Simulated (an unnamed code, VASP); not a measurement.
**Cross-check of AlAs between VASP and the unnamed code**

Wanted: the spread between two codes on one cell, functional and k mesh. The cell is taken from a series of runs on this material, whose earlier steps may have relaxed, scaled, displaced or heated it; both programs get it as it stands.

Calculated with the unnamed code; plane waves, with VASP 6.6.1 beside it; PBE.

### 1. Starting point

Symmetry: F-43m, No. 216, cubic system. The conventional cell has a = 5.689 Å, b = 5.689 Å, c = 5.689 Å, α = 90.00°, β = 90.00°, γ = 90.00°. Al has 4 As at 2.46 Å nearest. Nearest to As lie 4 Al at 2.46 Å. Farther neighbours are not listed.

### 2. The unnamed code: zone-centre phonons, PBE

The unnamed code runs on its default PAW (the set named soft_2) files.

Second derivatives magnify differences that forces hide, and they need a tight electronic threshold.

Input file input.yaml:

```yaml
crystal:
  lattice:
    - [0.0, 2.8444818238, 2.8444818238]
    - [2.8444818238, 0.0, 2.8444818238]
    - [2.8444818238, 2.8444818238, 0.0]
  atoms:
    - { symbol: Al, position: [0.0, 0.0, 0.0] }
    - { symbol: As, position: [0.75, 0.75, 0.75] }
kpoints:
  mp_grid: { grid: [9, 9, 9] }
hamiltonian:
  xc: pbe
scf:
  occupations: { method: fixed }
output:
  eigenvalues: true
phonons:
  method: dfpt
  qmesh: [3, 3, 3]
  temperatures: { t_max: 1000, t_step: 50 }
  qpath:
    path:
      - [[0.0, 0.0, 0.0], [-0.5, -0.5, 0.0], [-0.375, -0.375, 0.25]]
      - [[-0.375, 0.0, 0.375], [0.0, 0.0, 0.0], [0.0, 0.0, 0.5], [-0.5, -0.25, 0.25], [-0.5, -0.5, 0.0]]
    npoints: 10
```

Run with:

```sh
dft run input.yaml --threads 8 --pin off --max-ram 16384MiB --backend cpu --events-out ev --progress --plain --runs-dir out
```

Numbers of over 12 decimals in the logs are rounded to 6 here.

The program printed:

```text
Warning: phonons: the dynamical matrix that this run interpolates holds no multipole term above the dipole-dipole one, and a site of this crystal is no centre of inversion, so its interpolated transverse optical and acoustic branches and sound speeds can stay off near Gamma, and the density of states and the thermodynamics with them. What a run solves at a wave vector of phonons.qpoints, Gamma apart, where the deck admits one, is free of this, and under fd what a larger phonons.supercell samples
Engine: dft, aarch64-unknown-linux-gnu
Pseudopotentials: kind: paw
Pseudopotential: Al, paw, valence charge 3, recommended cutoff 420 eV (normal), Al.paw
Pseudopotential: As, paw, valence charge 15, recommended cutoff 420 eV (normal), As.paw
Functional definition: PBE
  parameter kappa = 0.804
  parameter beta = 0.066725
  exchange = pbe_x(kappa = kappa, mu = beta*pi^2/3)
  correlation = pbe_c(beta = beta)
Crystal: 2 atoms, lattice volume = 46.030 Å³
Basis set: ecut = 420 eV, 893 PW (Γ), exchange–correlation on 54×54×54 points (8 copies of the dense FFT grid, shifted against one another)
Bands: 13, of which v1, the nominal top of the filled ones, is band 9 counted from 1 (8 counted from 0)
Symmetry: 24 space group operations
k-points: 35 of 729 (time reversal used)
Non-local potential: Al, projectors of the file, l = 0: 2, l = 1: 2, l = 2: 1
Non-local potential: As, projectors of the file, l = 0: 2, l = 1: 2, l = 2: 3, l = 3: 1
PAW form: soft (Blöchl's): semilocal exchange-correlation on the pseudo side does not see the compensation charge
PAW one-centre angular grid: Al, 110 points (default); XC on 64 Gauss nodes
PAW one-centre angular grid: As, 590 points (default); XC on 64 Gauss nodes
Initial density: superposition of atomic densities (neutral atoms: chi_scale 0, normalization atom), corrected by the library's trained network
Initial wavefunctions: pseudopotential atomic-orbital guess
Functional: x = pbe(κ = 0.804, μ = 0.219515), c = pbe(β = 0.066725)
SCF iter   1: F=—  HF=-5394.611988 eV  |F-HF|=—  |Δ(HF+E_count)|=         —  Δρ=1.73e-3  dr2=2.57e-3  ethr=1.77e-3  ⟨swp⟩=4.8  Hψ=2350  notcnv=0  defer=61
preconditioner: auto → none  [insulator: Δε(μ)=1.510 eV  Ē_g=9.826 eV  n_scr=14 (ndim 8)  ℏωp=15.5 eV  f_vac=0.007  ε∞_Penn≈3.5]
SCF iter   2: F=—  HF=-5394.611079 eV  |F-HF|=—  |Δ(HF+E_count)|=   9.09e-4  Δρ=5.24e-4  dr2=1.24e-4  ethr=1.43e-5  ⟨swp⟩=2.1  Hψ=887  notcnv=0  defer=64
SCF iter   3: F=—  HF=-5394.611120 eV  |F-HF|=—  |Δ(HF+E_count)|=   4.14e-5  Δρ=2.12e-4  dr2=1.55e-5  ethr=6.91e-7  ⟨swp⟩=1.7  Hψ=522  notcnv=0  defer=34
SCF iter   4: F=—  HF=-5394.611133 eV  |F-HF|=—  |Δ(HF+E_count)|=   1.28e-5  Δρ=2.74e-5  dr2=1.80e-7  ethr=8.59e-8  ⟨swp⟩=2.0  Hψ=594  notcnv=0
SCF iter   5: F=—  HF=-5394.611133 eV  |F-HF|=—  |Δ(HF+E_count)|=   3.50e-7  Δρ=3.03e-6  dr2=4.81e-9  ethr=1.00e-9  ⟨swp⟩=2.0  Hψ=770  notcnv=0
SCF iter   6: F=—  HF=-5394.611133 eV  |F-HF|=—  |Δ(HF+E_count)|=   5.45e-9  Δρ=1.07e-6  dr2=3.54e-10  ethr=2.67e-11  ⟨swp⟩=2.0  Hψ=770  notcnv=0
SCF iter   7: F=-5394.611133 eV  HF=-5394.611133 eV  |F-HF|=1.36e-11  |Δ(HF+E_count)|=  7.08e-10  Δρ=1.70e-7  dr2=6.89e-12  ethr=1.00e-12  ⟨swp⟩=5.2  Hψ=2653  notcnv=0
SCF 1 converged in 7 iterations: F = -5394.611133 eV  dr2 = 6.89e-12
  greatest PAW one-centre occupation: 0.999 electrons in one spin orbital (limit 2), on the As atom at site 1 (counted from 0), in its partial waves of l = 2
k-points: 125 of 729 (irreducible under 4 space group operations, time reversal used)
Initial density: read from a saved state, or passed on in memory by an earlier SCF of this step, an earlier step, the calling program or the single point that the run made first
iter 1 solved again at ethr=5.27e-8 eV; its pass at ethr=3.10e-3 eV (dr2=9.49e-6 eV) is discarded
SCF iter   1: F=—  HF=-5394.611133 eV  |F-HF|=—  |Δ(HF+E_count)|=         —  Δρ=3.53e-7  dr2=5.86e-11  ethr=5.27e-8  ⟨swp⟩=2.3  Hψ=12438  notcnv=0  defer=237
eigensolver tolerance schedule: the retry pair's looser diagonalisation over-reported the residual by 161921.65 of it (diagonalisation noise at an unbounded share of the residual, at the tolerance the schedule requests for it); recorded, not acted on — ethr = c·dr2/N_el stays at c = 1.0e-1
preconditioner: auto → none  [insulator: Δε(μ)=1.536 eV  Ē_g=9.839 eV  n_scr=14 (ndim 8)  ℏωp=15.5 eV  f_vac=0.005  ε∞_Penn≈3.5]
SCF iter   2: F=—  HF=-5394.611133 eV  |F-HF|=—  |Δ(HF+E_count)|=   2.07e-8  Δρ=3.83e-7  dr2=7.53e-11  ethr=1.00e-12  ⟨swp⟩=6.1  Hψ=7827  notcnv=0
SCF iter   3: F=-5394.611133 eV  HF=-5394.611133 eV  |F-HF|=6.37e-12  |Δ(HF+E_count)|=  1.55e-11  Δρ=2.44e-7  dr2=2.44e-11  ethr=1.00e-12  ⟨swp⟩=1.0  Hψ=3750  notcnv=0
SCF 2 converged in 3 iterations: F = -5394.611133 eV  dr2 = 2.44e-11
NSCF: frozen V_eff on 6 k-points
DFPT response loops at Γ: preconditioner auto → none (the input reference at scf.mixing.eps_inf says where Resta's filter doesn't serve); β = 0.50; Broyden in place of MSR1
── the response to a field inside a basis, on 10×10×10 k-points: an SCF that follows is theirs, and a resumed run solves both again ──
Bands: 10, of which v1, the nominal top of the filled ones, is band 9 counted from 1 (8 counted from 0)
k-points: 110 of 1000 (irreducible under 6 space group operations, time reversal used)
[...]
DFPT response loops at q = (0, 0, 0) (fractional): mixed as the last ones told, above
NSCF: frozen V_eff on 810 k-points
DFPT response loops at q = (0, 0, 0.333333) (fractional): preconditioner auto → Resta (q_TF=auto, 2.333 Å⁻¹)  ε∞=6.3 (no band partly filled); β = 1.00, the filter's whole step (`scf.mixing.beta` (0.50) is not read by the response loops at its default; to damp them type it under 1.00, their step now; it binds the ground state too); Broyden in place of MSR1
NSCF: frozen V_eff on 450 k-points
DFPT response loops at q = (0, 0.333333, 0.333333) (fractional): preconditioner auto → none (the input reference at scf.mixing.eps_inf says where Resta's filter doesn't serve); β = 0.50; Broyden in place of MSR1
NSCF: frozen V_eff on 810 k-points
DFPT response loops at q = (0, 0.333333, -0.333333) (fractional): preconditioner auto → Resta (q_TF=auto, 2.333 Å⁻¹)  ε∞=6.3 (no band partly filled); β = 1.00, the filter's whole step (`scf.mixing.beta` (0.50) is not read by the response loops at its default; to damp them type it under 1.00, their step now; it binds the ground state too); Broyden in place of MSR1
SCF converged after 7 iterations
Free energy (F): -5394.611133 eV
Harris-Foulkes:  -5394.611133 eV  (|F-HF|=1.36e-11)
Internal energy: -5394.611133 eV  (E = F + TS)
E sigma→0 (E₀):  -5394.611133 eV
Fermi energy:    6.204561 eV
--- Per-component energies (eV) ---
  E_band       = -268.965828
  E_kinetic    = 126.371887
  E_local      = -2125.072172  (includes V_loc(G=0)·N_el)
  E_nonlocal   = -659.982996
  E_hartree    = 1135.170826
  E_xc         = -118.913163
  E_vxc        = -108.195839  (∫ρ·V_xc dr)
  E_paw        = -2303.059164  (= ΣΔE_a)
  E_vpaw       = 227.571595  (= ΣTr[D̂ρ^β])
  E_aug_tail   = 0.000006  (compensation charges beyond the density's cutoff)
  E_ewald      = -1449.126356
  E_smearing   = -0.000000  (= −TS)
  E_closure    = -0.000000  (closes the sum)
  Σ components = -5394.611133   (vs F -5394.611133, Δ=0.00e0)
--- Band table (eV; the first three rows and the last of 35) ---
  k-point 0: bands = [... 5 lower, -5.5763, 6.2046, 6.2046, 6.2046, 8.1413, 10.4826, 10.4826, 10.4826]
  k-point 1: bands = [... 5 lower, -5.4576, 5.0000, 6.0768, 6.0768, 8.8566, 10.7095, 10.7095, 10.7474]
  k-point 2: bands = [... 5 lower, -5.1223, 3.2609, 5.8042, 5.8042, 8.8467, 11.0653, 11.0653, 12.1481]
  k-point 34: bands = [... 5 lower, -3.6821, 1.1831, 3.0443, 3.6961, 10.3164, 11.3732, 11.6443, 13.3479]
--- Phonons (Γ-DFPT): 2 representative perturbations + reference (Σ response iterations 6) ---
  ASR residual: 9.548e-5 → 0.000e0 eV/Å²; symmetrization residual: 1.533e-6 eV/Å²
  ASR residual per site (eV/Å²): 3.02e-5 9.55e-5
  Γ frequencies (cm⁻¹): 0.00 0.00 0.00 353.80 353.80 353.80
  Unit cell's response to a homogeneous field: 3 representative field directions (Σ response iterations 15)
  ε∞ (high-frequency dielectric tensor):
        9.367787     0.000000     0.000000
        0.000000     9.367787     0.000000
        0.000000     0.000000     9.367787
  ε⁰ (static dielectric tensor): not given — the deck does not say what the cell's rigid motions are, and on a molecule in a box or a wire the rigid rotations would enter the sum over the modes at Γ. For a crystal or a slab, whose only rigid motions are the translations, set phonons.rigid_motions: translations.
  Born effective charges Z* (e; rows j = field, columns β = displacement):
    site 0:
         2.14680    0.00000   -0.00000
         0.00000    2.14680    0.00000
         0.00000    0.00000    2.14680
    site 1:
        -2.14680   -0.00000    0.00000
        -0.00000   -2.14680   -0.00000
        -0.00000   -0.00000   -2.14680
  Z* charge neutrality: 4.027e-4 e pre-enforcement
  solved inside a basis spanned on the 9×9×9 k-mesh, on 10×10×10 k-points, its susceptibility summed on 14×14×14: ε∞ is read to err by 4.2e-2, Z* by 1.6e-2 e; Z* is corrected for what the basis lacks
  optical modes at Γ without the LO–TO term, one row a degenerate level:
      ω (cm⁻¹)  modes    IR ((D/Å)²/amu)
        353.80      3            16.0798
  optical modes at Γ + LO–TO along q̂ = [1.0000, 0.0000, 0.0000]:
      ω (cm⁻¹)  modes    IR ((D/Å)²/amu)
        353.80      2            10.7199
        389.46      1             5.3599
  optical modes at Γ + LO–TO along q̂ = [0.0000, 1.0000, 0.0000]:
      ω (cm⁻¹)  modes    IR ((D/Å)²/amu)
        353.80      2            10.7199
        389.46      1             5.3599
  optical modes at Γ + LO–TO along q̂ = [0.0000, 0.0000, 1.0000]:
      ω (cm⁻¹)  modes    IR ((D/Å)²/amu)
        353.80      2            10.7199
        389.46      1             5.3599
--- Phonons (arbitrary-q DFPT): 4 irreducible q on the 3×3×3 mesh ---
  q = [0.0000, 0.0000, 0.0000] (star 1, of the zone-centre solve; hermiticity 3.36e-7, symmetrization 2.26e-12): -0.00 0.00 0.00 353.80 353.80 353.80
  q = [0.0000, 0.0000, 0.3333] (star 8, 2 solved perturbations on 405 of 729 k-point pairs; hermiticity 2.08e-7, symmetrization 1.73e-12): 66.66 66.66 178.50 343.41 343.41 370.36
  q = [0.0000, 0.3333, 0.3333] (star 6, 4 solved perturbations in 720 linear systems a pass and spin channel, the states on 225 of 729 k-point pairs; hermiticity 4.45e-7, symmetrization 3.29e-13): 90.63 90.63 181.65 328.52 328.52 384.71
  q = [0.0000, 0.3333, -0.3333] (star 12, 4 solved perturbations in 1260 linear systems a pass and spin channel, the states on 405 of 729 k-point pairs; hermiticity 4.36e-7, symmetrization 1.97e-12): 93.53 136.71 193.17 325.39 330.12 352.72
  sum rule: each row above includes the acoustic sum rule's correction from the zone centre's row sums; it moved no ω² by more than (0.59 cm⁻¹)²
  mesh force constants: q→R imaginary residual 0.00e0; ASR residual 9.548e-5 → 0.000e0 eV/Å²; symmetrization residual 7.105e-15 eV/Å²
  interpolated dispersion: 63 rows × 6 modes
  density of states and harmonic sums: on the 21×21×21 q-mesh, interpolated from the force constants of a 3×3×3 supercell (with the dipole–dipole term)
  largest difference from the sums on the solved wave vectors: F 2.26e-2 eV, S 3.22e-5 and C_V 9.53e-6 eV/K
  zero-point energy: 0.086838 eV/cell   skipped modes (ω ≤ 0): 3   left out of the sums: 5.40e-5 of the cell's modes: C_V's classical limit lies that fraction below 3 k_B per atom; for a crystal, a wire or a layer, F and S can be off by more, and a phonons.interpolated_qmesh denser along its periods is the remedy for the sampling
```

It took 27 s on 8 threads of Arm Neoverse V2, shared host; peak memory 0.94 GiB.

(Part 1 of 2 ends here.)

[Lines on the potential files, build, host, timing and source positions are cut from VASP's logs without a mark.]

[Logs are printed without paths, hosts, clocks, repeated set-up lines and the standing remarks that a program may print on its own settings, such as how far it seeks lower states.]

[Hosts, paths, dates, database ids (printed as entryN), source tags and the programs' standing remarks are cut or masked in the printed files.]

[VASP runs that did not converge can be left out without a line of their own.]
